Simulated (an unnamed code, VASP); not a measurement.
# PtSe2 (Sudovikovite) in two plane-wave programs, part 2 of 2

One calculation is typed for both programs; each brings its own data sets. How far apart do they land? Of the first pair: The structure shown is the start of the unnamed-code relaxation below; VASP solves that cell, so the two are compared at the walk's first step.

VASP 6.6.1 and the unnamed code.

So far. Step 3 (VASP: single point, PBE with D3(BJ), start cell, pair 1): The run ends at a pressure of -1.02 GPa, with forces up to 0.11 eV/Å.

## Step 6: VASP: single point, PBE with D3(BJ), cell relaxed in part, pair 2

Level of this step: PBE with D3(BJ); plane waves and PAW (Se, Pt) (VASP).

The same cell, functional, mesh and smearing now go to VASP, with its own data sets.

File INCAR:

```
SYSTEM = PtSe2
PREC = Accurate
ENCUT = 500
EDIFF = 1E-06
NELM = 120
ISMEAR = 1
SIGMA = 0.2
LREAL = .FALSE.
ALGO = Normal
GGA = PE
IVDW = 12
NBANDS = 17
LASPH = .TRUE.
LORBIT = 11
LWAVE = .FALSE.
LCHARG = .FALSE.
ISIF = 2
GGA_COMPAT = .FALSE.
KPAR = 2
```

File POSCAR:

```
PtSe2
1.0
    3.7659173249      0.0000000000      0.0000000000
   -1.8829586625      3.2613800719      0.0000000000
    0.0000000000      0.0000000000      4.8665340553
Se Pt
2 1
Direct
    0.3333333334      0.6666666666      0.2641966097
    0.6666666666      0.3333333334      0.7358033903
    0.0000000000      0.0000000000      0.0000000000
```

File KPOINTS:

```
Automatic mesh
0
Gamma
15 15 10
0 0 0
```

The projector-augmented-wave data sets are Se and Pt (PBE family, release 64).

Run with:

```
$ mpirun -np 2 vasp_std
```

Numbers of over 12 decimals in the logs are rounded to 6 here.

The program printed:

```text
[... set-up lines as in an earlier step ...]
 entering main loop
       N       E                     dE             d eps       ncg     rms          rms(c)
DAV:   1     0.108142974657E+03    0.10814E+03   -0.99370E+03  8156   0.110E+03
DAV:   2    -0.102992483465E+02   -0.11844E+03   -0.11500E+03 10202   0.216E+02
DAV:   3    -0.149080270845E+02   -0.46088E+01   -0.45628E+01  9727   0.433E+01
DAV:   4    -0.149415880080E+02   -0.33561E-01   -0.33546E-01 10569   0.401E+00
[...]
DAV:  10    -0.142045177824E+02   -0.14430E-03   -0.12350E-03  9524   0.224E-01    0.392E-02
DAV:  11    -0.142045217944E+02   -0.40120E-05   -0.45161E-05 10632   0.570E-02    0.257E-02
DAV:  12    -0.142045226844E+02   -0.89005E-06   -0.72814E-06  8794   0.201E-02
   1 F= -.15665038E+02 E0= -.15665329E+02  d E =0.873541E-03
```

Parts of OUTCAR (step 6):

```text
 Edisp (eV)   -1.46052

  Total      -0.00733    -0.00733    -0.16901     0.00000     0.00000     0.00000
  in kB      -0.19655    -0.19655    -4.53022     0.00000     0.00000     0.00000
  external pressure =       -1.64 kB  Pullay stress =        0.00 kB

 POSITION                                       TOTAL-FORCE (eV/Angst)
 -----------------------------------------------------------------------------------
      0.00000      2.17425      1.28572         0.000000     -0.000000      0.005041
      1.88296      1.08713      3.58081        -0.000000      0.000000     -0.005041
      0.00000      0.00000      0.00000         0.000000      0.000000      0.000000
 -----------------------------------------------------------------------------------
    total drift:                                0.000000     -0.000000     -0.000000

  FREE ENERGIE OF THE ION-ELECTRON SYSTEM (eV)
  ---------------------------------------------------
  free  energy   TOTEN  =       -15.6650383166 eV

  energy  without entropy=      -15.6659118578  energy(sigma->0) =      -15.66532950

[... 1 part as in an earlier step ...]

[... 2 further parts left out ...]
[key lines of the parts left out:]
E-fermi :   6.6341
```

The run ends at a pressure of -0.16 GPa, with forces up to 0.0050 eV/Å.

## Step 7: Differences

What differs besides the data sets and the points named for the pairs above, as far as they apply: the data sets hold 50 valence electrons in the unnamed code (on its PAW soft_1 files) and 22 in VASP; the cutoff is 420 eV in the unnamed code and 500 eV in VASP; the unnamed code's pressure holds a Pulay correction, VASP's none. Total energies have different zeros and are not compared.

The two programs side by side:

```
      quantity  unnamed  VASP  difference
pressure (GPa)   -0.15  -0.16       +0.01
```

The largest component of a force difference here is 5 meV/Å.

## Step 8: unnamed code: relaxation, PBE with D3(BJ)

The two programs are compared at the cell with which this relaxation starts, whose forces are those of its first step. The cell compared in this pair holds 60.36 Å³, against 59.77 Å³ for the pair before.

The structure compared here is the start of the unnamed-code relaxation; VASP solves that cell, so the two are compared at the walk's first step.

File input.yaml:

```yaml
crystal:
  lattice:
    - [3.7659173249, 0.0, 0.0]
    - [-1.8829586625, 3.2613800719, 0.0]
    - [0.0, 0.0, 4.9147175608]
  atoms:
    - { symbol: Se, position: [0.3333333334, 0.6666666666, 0.2641966097] }
    - { symbol: Se, position: [0.6666666666, 0.3333333334, 0.7358033903] }
    - { symbol: Pt, position: [0.0, 0.0, 0.0] }
kpoints:
  mp_grid: { grid: [15, 15, 10] }
hamiltonian:
  xc: pbe
  dispersion: d3bj
  pseudopotentials: { kind: paw, paw: { folder: soft_1 } }
scf:
  occupations: { method: methfessel_paxton, width: 0.2 }
output:
  forces: true
  stress: true
  eigenvalues: true
relax:
  adjacent_minimum: "off"
  f_tol: 0.001
  max_steps: 60
  cell: { stress_tol: 0.01, fix: [c, angles] }
```

Run with:

```
$ dft run input.yaml --threads 4 --pin off --max-ram 10240MiB --backend cpu --events-out ev --progress --plain --runs-dir out
```

The program printed:

```text
[...]
Crystal: 3 atoms, lattice volume = 60.363 Å³
Basis set: ecut = 420 eV, 1181 PW (Γ), exchange–correlation on 54×54×72 points (8 copies of the dense FFT grid, shifted against one another)
Bands: 30, of which v1, the nominal top of the filled ones, is band 25 counted from 1 (24 counted from 0)
Symmetry: 4 space group operations
k-points: 608 of 2250
[...]
--- Relaxed structure (4 steps of the walk, 4 accepted, 1 SCFs on fresh bases) ---
[...]
cell:  # Å, volume = 60.1810 Å³
    - [3.760235, 2.8823917274773027e-11, 0]
    - [-1.880118, 3.256459, 0]
    - [0, 0, 4.9147175608]
  atoms:
    - { symbol: Se, position: [0.333333, 0.666667, 0.262687] }
    - { symbol: Se, position: [0.666667, 0.333333, 0.737313] }
    - { symbol: Pt, position: [0, 0, 0.0] }
[key lines of the parts left out:]
SCF converged after 5 iterations
Free energy (F): -23465.442496 eV
Fermi energy:    13.076802 eV
P = ⅓ Tr σ = -0.2784 GPa (-2.784 kbar)
```

Elapsed: 2.9 min, on 4 threads of Intel Xeon at 2.50GHz (Skylake/Cascade Lake), shared host; peak memory 1.1 GiB.

## Step 9: VASP: single point, PBE with D3(BJ), start cell, pair 3

The same cell, functional, mesh and smearing now go to VASP, with its own data sets.

Edit INCAR of step 6 so:

```diff
@@ -2,3 +2,3 @@
 PREC = Accurate
-ENCUT = 500
+ENCUT = 400
 EDIFF = 1E-06
```

File POSCAR:

```
PtSe2
1.0
    3.7659170000      0.0000000000      0.0000000000
   -1.8829590000      3.2613800000      0.0000000000
    0.0000000000      0.0000000000      4.9147180000
Se Pt
2 1
Direct
    0.3333333707      0.6666665645      0.2641966436
    0.6666668948      0.3333334355      0.7358033564
    0.0000000000      0.0000000000      0.0000000000
```

KPOINTS is that of step 6.

Run with:

```
$ mpirun -np 2 vasp_std
```

The program printed:

```text
[... set-up lines as in an earlier step ...]
 entering main loop
       N       E                     dE             d eps       ncg     rms          rms(c)
DAV:   1     0.908682915660E+02    0.90868E+02   -0.87539E+03  8444   0.915E+02
DAV:   2    -0.112440474274E+02   -0.10211E+03   -0.99291E+02 10285   0.195E+02
DAV:   3    -0.149289376542E+02   -0.36849E+01   -0.36620E+01  9666   0.379E+01
DAV:   4    -0.149535665315E+02   -0.24629E-01   -0.24620E-01 10431   0.340E+00
[...]
DAV:  11    -0.142152037157E+02   -0.42546E-05   -0.47306E-05 10459   0.577E-02    0.255E-02
DAV:  12    -0.142152050495E+02   -0.13339E-05   -0.70564E-06  8824   0.194E-02    0.474E-03
DAV:  13    -0.142152052393E+02   -0.18978E-06   -0.88117E-07  7648   0.595E-03
   1 F= -.15660972E+02 E0= -.15661287E+02  d E =0.942791E-03
```

OUTCAR, selected parts (step 9):

```text
 Edisp (eV)   -1.44577

  Total      -0.34579    -0.34579    -0.60361     0.00000     0.00000     0.00000
  in kB      -9.17810    -9.17810   -16.02135     0.00000     0.00000     0.00000
  external pressure =      -11.46 kB  Pullay stress =        0.00 kB

 POSITION                                       TOTAL-FORCE (eV/Angst)
 -----------------------------------------------------------------------------------
     -0.00000      2.17425      1.29845        -0.000000     -0.000000     -0.109324
      1.88296      1.08713      3.61627         0.000000      0.000000      0.109324
      0.00000      0.00000      0.00000         0.000000     -0.000000      0.000000
 -----------------------------------------------------------------------------------
    total drift:                               -0.000315     -0.000000     -0.000000

  FREE ENERGIE OF THE ION-ELECTRON SYSTEM (eV)
  ---------------------------------------------------
  free  energy   TOTEN  =       -15.6609722519 eV

  energy  without entropy=      -15.6619150428  energy(sigma->0) =      -15.66128652

[... 1 part as in an earlier step ...]

[... 2 further parts left out ...]
[key lines of the parts left out:]
E-fermi :   6.4992
```

The run ends at a pressure of -1.15 GPa, with forces up to 0.11 eV/Å.

## Step 10: Side by side

What differs besides the data sets and the points named for the pairs above, as far as they apply: the data sets hold 50 valence electrons in the unnamed code (on its PAW soft_1 files) and 22 in VASP. Total energies have different zeros and are not compared.

Forces (eV/Å; atoms numbered as in POSCAR):

```
atom       unnamed x, y, z          VASP x, y, z
 Se1  0.000, 0.000, -0.115  0.000, 0.000, -0.109
 Se2   0.000, 0.000, 0.115   0.000, 0.000, 0.109
 Pt3   0.000, 0.000, 0.000   0.000, 0.000, 0.000
```

The forces differ by 2.5 meV/Å r.m.s., which is 4.9 % of the r.m.s. force of 0.052 eV/Å (both taken over all components).

## Step 11: Summary of results

* r.m.s. force difference (single point, PBE with D3(BJ), start cell, pair 1): 2.6 meV/Å
* difference in pressure (single point, PBE with D3(BJ), cell relaxed in part, pair 2): 0.013 GPa
* r.m.s. force difference (single point, PBE with D3(BJ), start cell, pair 3): 2.5 meV/Å

What this shows: The r.m.s. force difference is 2.6 meV/Å (single point, PBE with D3(BJ), start cell, pair 1), within the 12 meV/Å picked in this series as the mark of a large difference. The data sets hold unlike numbers of valence electrons (50 in the unnamed code and 22 in VASP), so part of the differences may come from the potentials. 1 further pair of this series is not shown here. Such differences can come from data sets, numerical settings and the points named under the comparisons, not from the functional's error against experiment.

[Lines on the potential files, build, host, timing and source positions are cut from VASP's logs without a mark.]

[Logs are printed without paths, hosts, clocks, repeated set-up lines and the standing remarks that a program may print on its own settings, such as how far it seeks lower states.]

[Hosts, paths, dates, database ids (printed as entryN), source tags and the programs' standing remarks are cut or masked in the printed files.]

[VASP runs that did not converge can be left out without a line of their own.]
